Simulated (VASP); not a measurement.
# Os4C in VASP: notebook

The runs below take Os4C through single point, with PBEsol.

Everything below comes from runs of VASP 6.6.1. Logs are shortened: lines on timing, memory, paths and dates and some standing lists are left out, and cuts for length are marked.

### Step 1. The cell of the first run

The cell holds a slab with vacuum, 5 atoms: a = 2.701 Å, b = 2.701 Å, c = 25.617 Å, α = 90.00°, β = 90.00°, γ = 120.00°.

### Step 2. Single point, PBEsol

Input file INCAR:

```
ALGO = Normal
DIPOL = 0.5 0.5 0.500
EDIFF = 1E-6
ENCUT = 520
GGA = PS
IDIPOL = 3
ISIF = 2
ISMEAR = 0
LASPH = T
LCHARG = F
LDIPOL = T
LREAL = F
LWAVE = F
NBANDS = 26
NELM = 100
PREC = Accurate
SIGMA = 0.1
```

Input file KPOINTS:

```
k-points
0
Gamma
  12 12 1
```

Input file POSCAR:

```
Os4C
1.0
    2.7013757170      0.0000000000      0.0000000000
   -1.3506878585      2.3394599961      0.0000000000
    0.0000000000      0.0000000000     25.6169921102
Os C
4 1
Direct
    0.6666666667      0.3333333333      0.3318110090
    0.3333333333      0.6666666667      0.4179126102
    0.0000000000      0.0000000000      0.5048642366
    0.6666666667      0.3333333333      0.5874816957
    0.6666666667      0.3333333333      0.6575082056
```

Potentials or basis: VASP PAW PBE potentials, release 64 (Os, C).

The run is started by

```console
> cat potpaw_PBE.64/Os/POTCAR potpaw_PBE.64/C/POTCAR > POTCAR
> mpirun -np 1 vasp_std > vasp.out
```

OUTCAR:

```text
EDIFF = 1E-6
   ENCUT = 520
   GGA = PS
   ISIF = 2
   ISMEAR = 0
   LASPH = T
   LREAL = F
   NELM = 100
   PREC = Accurate

 ion  position               nearest neighbor table
   1  0.667  0.333  0.332-   2 2.70   2 2.70   2 2.70
   2  0.333  0.667  0.418-   1 2.70   1 2.70   1 2.70   3 2.72   3 2.72   3 2.72
   3  0.000  0.000  0.505-   4 2.63   4 2.63   4 2.63   2 2.72   2 2.72   2 2.72
   4  0.667  0.333  0.587-   5 1.79   3 2.63   3 2.63   3 2.63
   5  0.667  0.333  0.658-   4 1.79

  LATTYP: Found a hexagonal cell.
 ALAT       =     2.7013757170
 C/A-ratio  =     9.4829430608

  Lattice vectors:

 A1 = (   2.7013757170,   0.0000000000,   0.0000000000)
 A2 = (  -1.3506878585,   2.3394599961,   0.0000000000)
 A3 = (   0.0000000000,   0.0000000000,  25.6169921102)

Analysis of symmetry for initial positions (statically):
=====================================================================
 Subroutine PRICEL returns:
 Original cell was already a primitive cell.

 Routine SETGRP: Setting up the symmetry group for a
 hexagonal supercell.

 Subroutine GETGRP returns: Found  6 space group operations
 (whereof  6 operations were pure point group operations)
 out of a pool of 24 trial point group operations.

The static configuration has the point symmetry C_3v.

Analysis of symmetry for dynamics (positions and initial velocities):
=====================================================================
 Subroutine PRICEL returns:
 Original cell was already a primitive cell.

 Routine SETGRP: Setting up the symmetry group for a
 hexagonal supercell.

 Subroutine GETGRP returns: Found  6 space group operations
 (whereof  6 operations were pure point group operations)
 out of a pool of 24 trial point group operations.

The dynamic configuration has the point symmetry C_3v.

 Subroutine INISYM returns: Found  6 space group operations
 (whereof  6 operations are pure point group operations),
 and found     1 'primitive' translations

----------------------------------------------------------------------------------------

                                     Primitive cell

  volume of cell :     161.8933

  direct lattice vectors                    reciprocal lattice vectors
     2.701375717  0.000000000  0.000000000     0.370181754  0.213724535  0.000000000
    -1.350687858  2.339459996  0.000000000     0.000000000  0.427449070  0.000000000
     0.000000000  0.000000000 25.616992110     0.000000000  0.000000000  0.039036589

  length of vectors
     2.701375717  2.701375717 25.616992110     0.427449070  0.427449070  0.039036589

  position of ions in fractional coordinates (direct lattice)
     0.666666667  0.333333333  0.331811009
     0.333333333  0.666666667  0.417912610
     0.000000000  0.000000000  0.504864237
     0.666666667  0.333333333  0.587481696
     0.666666667  0.333333333  0.657508206

  ion indices of the primitive-cell ions
   primitive index   ion index
                 1           1
                 2           2
                 3           3
                 4           4
                 5           5

----------------------------------------------------------------------------------------

 KPOINTS: k-points

Automatic generation of k-mesh.
 Grid dimensions read from file:
 generate k-points for:   12   12    1

 Generating k-lattice:

  Cartesian coordinates                     Fractional coordinates (reciprocal lattice)
     0.030848479  0.017810378  0.000000000     0.083333333  0.000000000  0.000000000
     0.000000000  0.035620756  0.000000000     0.000000000  0.083333333  0.000000000
     0.000000000  0.000000000  0.039036589     0.000000000  0.000000000  1.000000000

  Length of vectors
     0.035620756  0.035620756  0.039036589

  Shift w.r.t. Gamma in fractional coordinates (k-lattice)
     0.000000000  0.000000000  0.000000000

 Subroutine IBZKPT returns following result:
 ===========================================

 Found     19 irreducible k-points:

 Following reciprocal coordinates:
            Coordinates               Weight
  0.000000  0.000000  0.000000      1.000000
  0.083333  0.000000  0.000000      6.000000
  0.166667 -0.000000  0.000000      6.000000
  0.250000  0.000000  0.000000      6.000000
  0.333333 -0.000000  0.000000      6.000000
  0.416667  0.000000  0.000000      6.000000
[... 11 lines left out ...]
  0.333333  0.250000  0.000000     12.000000
  0.333333  0.333333  0.000000      2.000000
   k-points           NKPTS =     19   k-points in BZ     NKDIM =     19   number of bands    NBANDS=     26
   number of dos      NEDOS =    301   number of ions     NIONS =      5
   total plane-waves  NPLWV =  76800
   dimension x,y,z NGX =    20 NGY =   20 NGZ =  192
   dimension x,y,z NGXF=    40 NGYF=   40 NGZF=  384
   ions per type =               4   1
   NGX,Y,Z   is equivalent  to a cutoff of  12.31, 12.31, 12.46 a.u.
   NGXF,Y,Z  is equivalent  to a cutoff of  24.62, 24.62, 24.92 a.u.
 SYSTEM =  unknown system
   PREC   = accura    normal or accurate (medium, high low for compatibility)
   ISTART =      0    job   : 0-new  1-cont  2-samecut
   ICHARG =      2    charge: 1-file 2-atom 10-const
   ISPIN  =      1    spin polarized calculation?
   LNONCOLLINEAR =      F non collinear calculations
   LSORBIT =      F    spin-orbit coupling
   LASPH  =      T    aspherical Exc in radial PAW
   ENCUT  =  520.0 eV  38.22 Ry    6.18 a.u.   5.02  5.02 47.63*2*pi/ulx,y,z
   NELM   =    100;   NELMIN=  2; NELMDL= -5     # of ELM steps
   EDIFF  = 0.1E-05   stopping-criterion for ELM
   LREAL  =      F    real-space projection
   EDIFFG = 0.1E-04   stopping-criterion for IOM
   NSW    =      0    number of steps for IOM
   IBRION =     -1    ionic relax: 0-MD 1-quasi-New 2-CG
   NFREE  =      0    steps in history (QN), initial steepest desc. (CG)
   ISIF   =      2    stress and relaxation
   ISYM   =      2    0-nonsym 1-usesym 2-fastsym
   POTIM  = 0.5000    time-step for ionic-motion
   TEBEG  =    0.0;   TEEND  =   0.0 temperature during run
   PSTRESS=    0.0 pullay stress
   NELECT =      36.0000    total number of electrons
   NUPDOWN=      -1.0000    fix difference up-down
   EMIN   =  10.00;   EMAX   =-10.00  energy-range for DOS
   EFERMI =   0.00;   METHOD = LEGACY
   ISMEAR =     0;   SIGMA  =   0.10  broadening in eV -4-tet -1-fermi 0-gaus
   EFERMI_NEDOS =   21; number of points for ismear=-14 and -15
   IALGO  =     38    algorithm
   IMIX   =      4    mixing-type and parameters
     AMIX     =   0.40;   BMIX     =  1.00
     AMIX_MAG =   1.60;   BMIX_MAG =  1.00
  volume/ion in A,a.u.               =      32.38       218.50
  Fermi-wavevector in a.u.,A,eV,Ry     =   0.991820  1.874268 13.384138  0.983706
  Thomas-Fermi vector in A             =   2.123588
   LORBIT       =      0    0 simple, 1 ext, 2 COOP (PROOUT), +10 PAW based schemes
   GGA     = PS    functional components
   LHFCALC =     F    Hartree Fock is set to
   AEXX    =    0.0000 exact exchange contribution
   IVDW    =     0    specifies the selected vdW correction
   LEPSILON=     F    determine dielectric tensor
   LRPA    =     F    only Hartree local field effects (RPA)
 non-spin polarized calculation
 Gauss-broadening in eV      SIGMA  =   0.10
  energy-cutoff  :      520.00
  volume of cell :      161.89
 maximum number of plane-waves:      4405
 NGX is ok and might be reduce to    20
   NGX =  9   NGY =  9   NGZ = 95

 dipolmoment           0.000000      0.000000     -0.001889 electrons x Angstroem

 number of electron      36.0000002 magnetization

 dipolmoment           0.000000      0.000000      0.067748 electrons x Angstroem

 Free energy of the ion-electron system (eV)
  ---------------------------------------------------
  ext. energy  EPLUGINS =         0.00000000
  ---------------------------------------------------
  free energy    TOTEN  =       -52.05981168 eV

  energy without entropy =      -52.03554960  energy(sigma->0) =      -52.04768064

 E-fermi :  -0.4502     XC(G=0):  -6.2607

 val. band max:       -0.4638593988   @ k =   0.0833   0.0000   0.0000
 cond. band min:      -0.4420184543   @ k =   0.0000   0.0000   0.0000
 fundamental gap:      0.0218409444
 Fermi energy:        -0.4501968269

 k-point     1 :       0.0000    0.0000    0.0000
  band No.  band energies     occupation
      1     -12.5478      2.00000
      2     -10.6118      2.00000
      3      -9.1469      2.00000
      4      -8.3062      2.00000
      5      -8.0263      2.00000
      6      -4.2040      2.00000
[... 18 lines left out ...]
     25       1.4689      0.00000
     26       1.4689      0.00000

 k-point     2 :       0.0833    0.0000    0.0000
  band No.  band energies     occupation
      1     -12.3921      2.00000
      2     -10.3507      2.00000
      3      -8.8867      2.00000
      4      -8.0313      2.00000
      5      -7.7366      2.00000
      6      -4.3491      2.00000
[... 18 lines left out ...]
     25       1.4905      0.00000
     26       2.3558      0.00000

 k-point     3 :       0.1667   -0.0000    0.0000
  band No.  band energies     occupation
      1     -11.9643      2.00000
      2      -9.6291      2.00000
      3      -8.2127      2.00000
      4      -7.3307      2.00000
      5      -6.9857      2.00000
      6      -4.9113      2.00000
[... 427 lines left out ...]
 k-point    18 :       0.3333    0.2500    0.0000
  band No.  band energies     occupation
      1      -9.4216      2.00000
      2      -6.8545      2.00000
      3      -6.4492      2.00000
      4      -6.0756      2.00000
      5      -5.7609      2.00000
      6      -5.3933      2.00000
[... 18 lines left out ...]
     25       5.3578      0.00000
     26       6.3087      0.00000

 k-point    19 :       0.3333    0.3333    0.0000
  band No.  band energies     occupation
      1      -9.2816      2.00000
      2      -6.4699      2.00000
      3      -6.3102      2.00000
      4      -5.9154      2.00000
      5      -5.6102      2.00000
      6      -5.5217      2.00000
[... 18 lines left out ...]
     25       6.2687      0.00000
     26       6.4351      0.00000

------------------------ aborting loop because EDIFF is reached ----------------------------------------

 vacuum level on the upper side and lower side of the slab       (xc-potential included)         0.661        -1.218

  FORCE on cell =-STRESS in cart. coord.  units (eV):
  Direction    XX          YY          ZZ          XY          YZ          ZX
  --------------------------------------------------------------------------------------
  -------------------------------------------------------------------------------------
  Total        0.8250736      0.8250736      2.2367807      0.0000000      0.0000000      0.0000000
  in kB        8.1653447      8.1653447     22.1363110      0.0000000      0.0000000      0.0000000
  external PRESSURE =      12.8223335 kB  Pullay stress =       0.0000000 kB

 VOLUME and BASIS-vectors are now :
 -----------------------------------------------------------------------------
  energy-cutoff  :      520.00
  volume of cell :      161.89
      direct lattice vectors                 reciprocal lattice vectors
     2.701375717  0.000000000  0.000000000     0.370181754  0.213724535  0.000000000
    -1.350687858  2.339459996  0.000000000     0.000000000  0.427449070  0.000000000
     0.000000000  0.000000000 25.616992110     0.000000000  0.000000000  0.039036589

 POSITION                                       TOTAL-FORCE (eV/Angst)
 -----------------------------------------------------------------------------------
      1.35069      0.77982      8.50000        -0.000000      0.000000      1.143282
     -0.00000      1.55964     10.70566         0.000000      0.000000     -0.880902
      0.00000      0.00000     12.93310         0.000000      0.000000     -2.421896
      1.35069      0.77982     15.04951         0.000000     -0.000000      1.709298
      1.35069      0.77982     16.84338        -0.000000     -0.000000      0.450218
 -----------------------------------------------------------------------------------
    total drift:                                0.000000      0.000000     -0.000726

  FREE ENERGIE OF THE ION-ELECTRON SYSTEM (eV)
  ---------------------------------------------------
  free  energy   TOTEN  =       -52.0598116760 eV

  energy  without entropy=      -52.0355495998  energy(sigma->0) =      -52.04768064

 vacuum level on the upper side and lower side of the slab         6.589         4.640
```

Run time: 4.3 min. Hardware: 1 thread of Intel Xeon 8259CL, shared host; peak memory 0.3 GiB.

Results:

```yaml
Free_energy: -52.0598 eV
Largest_force: 2.422 eV/Å
Band_gap_on_the_k_mesh: zero (bands 18 and 19 overlap by 2.56 eV)
```

Forces in eV/Å, atoms in the order of the input:
```
Os   0.000  0.000  1.143
Os   0.000  0.000 -0.881
Os   0.000  0.000 -2.422
Os   0.000  0.000  1.709
C    0.000  0.000  0.450
```

Caveat: the PAW data sets were made with another functional, which shifts forces and pressure a little; spin-orbit coupling is left out, which moves the levels of the heavy elements.

### Step 3. Single point, PBEsol

Input file INCAR:

```
SYSTEM = Os4C
PREC = Accurate
ENCUT = 520
EDIFF = 1E-6
ISMEAR = 0
SIGMA = 0.1
LREAL = .False.
LASPH = .True.
NELM = 80
ALGO = Normal
ISIF = 2
LWAVE = .False.
LCHARG = .False.
LDIPOL = .True.
IDIPOL = 3
DIPOL = 0.5 0.5 0.495
GGA = PS
NBANDS = 26
```

Input file KPOINTS:

```
Automatic mesh
0
Gamma
  12 12 1
  0 0 0
```

POSCAR: that of step 2 with these lines changed.

```diff
@@ -12,2 +12,2 @@
     0.6666666667      0.3333333333      0.5874816957
-    0.6666666667      0.3333333333      0.6575082056
+    1.0000000000      1.0000000000      0.6344772574
```

Potentials or basis: VASP PAW PBE potentials, release 64 (Os, C).

The run is started by

```console
> cat potpaw_PBE.64/Os/POTCAR potpaw_PBE.64/C/POTCAR > POTCAR
> mpirun -np 1 vasp_std > vasp.out
```

It took 6 min on 1 thread of Intel Xeon 8259CL, shared host; peak memory 0.3 GiB.

It converged, with:

* Free energy: -53.7795 eV
* Largest force: 1.858 eV/Å
* Band gap on the k mesh: zero (bands 18 and 19 overlap by 2.49 eV)

Forces on the atoms (eV/Å):
```
Os   0.000  0.000  1.395
Os   0.000  0.000 -1.517
Os   0.000  0.000 -1.858
Os   0.000  0.000  1.619
C    0.000  0.000  0.360
```

Levels at points of the mesh, in eV from the Fermi level:
```tsv
k point	band 15	band 16	band 17	band 18	band 19	band 20	band 21	band 22
(0.00, 0.00, 0.00)	-2.27	-2.27	-1.45	-1.45	-0.21	-0.02	-0.02	0.66
(0.50, 0.00, 0.00)	-0.71	0.17	0.74	1.20	1.84	2.33	2.52	2.74
```

Caveat: the PAW data sets were made with another functional, which shifts forces and pressure a little; spin-orbit coupling is left out, which moves the levels of the heavy elements.

### Step 4. Single point, PBEsol

Input file INCAR:

```
PREC     = Accurate       # precision mode
ENCUT    = 520            # plane-wave cutoff, eV
EDIFF    = 1E-6           # SCF threshold, eV
ISMEAR   = 0              # smearing method
SIGMA    = 0.1            # smearing width, eV
LREAL    = F              # projectors in reciprocal space
LASPH    = T              # aspherical terms in the spheres
NELM     = 80             # most SCF steps
ALGO     = Normal         # electronic algorithm
ISIF     = 2              # what is computed and relaxed
LWAVE    = F              # write WAVECAR
LCHARG   = F              # write CHGCAR
LDIPOL   = T            
IDIPOL   = 3            
DIPOL    = 0.5 0.5 0.495
GGA      = PS             # functional
NBANDS   = 26             # bands
```

Input file KPOINTS:

```
Automatic mesh
0
Gamma
  12 12 1
```

POSCAR: that of step 3 with these lines changed.

```diff
@@ -12,2 +12,2 @@
     0.6666666667      0.3333333333      0.5874816957
-    1.0000000000      1.0000000000      0.6344772574
+    1.3333333333      0.6666666667      0.6348037508
```

Potentials or basis: VASP PAW PBE potentials, release 64 (Os, C).

The run is started by

```console
> cat potpaw_PBE.64/Os/POTCAR potpaw_PBE.64/C/POTCAR > POTCAR
> mpirun -np 1 vasp_std > vasp.out
```

OUTCAR:

```text
PREC = Accurate
   ENCUT = 520
   EDIFF = 1E-6
   ISMEAR = 0
   LREAL = F
   LASPH = T
   NELM = 80
   ISIF = 2
   GGA = PS

 ion  position               nearest neighbor table
   1  0.667  0.333  0.332-   2 2.70   2 2.70   2 2.70
   2  0.333  0.667  0.418-   1 2.70   1 2.70   1 2.70   3 2.72   3 2.72   3 2.72
   3  0.000  0.000  0.505-   4 2.63   4 2.63   4 2.63   2 2.72   2 2.72   2 2.72
   4  0.667  0.333  0.587-   5 1.98   5 1.98   5 1.98   3 2.63   3 2.63   3 2.63
   5  0.333  0.667  0.635-   4 1.98   4 1.98   4 1.98

  LATTYP: Found a hexagonal cell.
 ALAT       =     2.7013757170
[... 752 lines left out ...]
  -------------------------------------------------------------------------------------
  Total        4.9040116      4.9040116      3.6544185      0.0000000      0.0000000     -0.0000000
  in kB       48.5325736     48.5325736     36.1659699      0.0000000      0.0000000     -0.0000000
  external PRESSURE =      44.4103724 kB  Pullay stress =       0.0000000 kB

 VOLUME and BASIS-vectors are now :
 -----------------------------------------------------------------------------
  energy-cutoff  :      520.00
  volume of cell :      161.89
      direct lattice vectors                 reciprocal lattice vectors
     2.701375717  0.000000000  0.000000000     0.370181754  0.213724535  0.000000000
    -1.350687858  2.339459996  0.000000000     0.000000000  0.427449070  0.000000000
     0.000000000  0.000000000 25.616992110     0.000000000  0.000000000  0.039036589

 POSITION                                       TOTAL-FORCE (eV/Angst)
 -----------------------------------------------------------------------------------
      1.35069      0.77982      8.50000         0.000000     -0.000000      1.333987
     -0.00000      1.55964     10.70566         0.000000     -0.000000     -1.141321
      0.00000      0.00000     12.93310        -0.000000     -0.000000     -3.331116
      1.35069      0.77982     15.04951        -0.000000      0.000000      2.784628
     -0.00000      1.55964     16.26176        -0.000000     -0.000000      0.353821
 -----------------------------------------------------------------------------------
    total drift:                                0.000000      0.000000     -0.000228

  FREE ENERGIE OF THE ION-ELECTRON SYSTEM (eV)
  ---------------------------------------------------
  free  energy   TOTEN  =       -53.2792947727 eV

  energy  without entropy=      -53.2542364426  energy(sigma->0) =      -53.26676561

 vacuum level on the upper side and lower side of the slab         5.735         5.395
```

stdout:

```text
POSCAR found type information on POSCAR OsC
 POSCAR found :  2 types and       5 ions
 scaLAPACK will be used
 -----------------------------------------------------------------------------
|                                                                             |
|                                                                             |
|     You enforced a specific xc type in the INCAR file but a different       |
|     I HOPE YOU KNOW WHAT YOU ARE DOING!                                     |
|                                                                             |
 -----------------------------------------------------------------------------

 LDA part: xc-table for (Slater+PW92), standard interpolation
 POSCAR, INCAR and KPOINTS ok, starting setup
 FFT: planning ... GRIDC
 FFT: planning ... GRID_SOFT
 FFT: planning ... GRID
 WAVECAR not read
 entering main loop
```

It took 5.2 min on 1 thread of Intel Xeon 8259CL, shared host; peak memory 0.3 GiB.

What came out:

| Property | Result |
| --- | --- |
| Free energy | -53.2793 eV |
| Largest force | 3.331 eV/Å |
| Band gap on the k mesh | zero (bands 18 and 19 overlap by 2.52 eV) |

Forces in eV/Å, atoms in the order of the input:
```
Os   0.000  0.000  1.334
Os   0.000  0.000 -1.141
Os   0.000  0.000 -3.331
Os   0.000  0.000  2.785
C    0.000  0.000  0.354
```

Caveat: the PAW data sets were made with another functional, which shifts forces and pressure a little; spin-orbit coupling is left out, which moves the levels of the heavy elements.

### Step 5. Summary

```tsv
cell	gap on the mesh (eV)	largest force (eV/Å)
as given, atomic positions A	none	2.42
as given, atomic positions B	none	1.86
as given, atomic positions C	none	3.33
```

Alike in all rows: task single point; level PBEsol; potentials or basis VASP PAW PBE potentials, release 64 (Os, C); no spin polarisation; k mesh 12 × 12 × 1; cutoff (eV) 520; smearing gaussian 0.1 eV.

Caveats: the PAW data sets were made with another functional, which shifts forces and pressure a little; spin-orbit coupling is left out, which moves the levels of the heavy elements.

Absolute energies hang on the potentials; compare differences alone.

The gap in the log of VASP goes by the Fermi energy; the results here count the filled bands.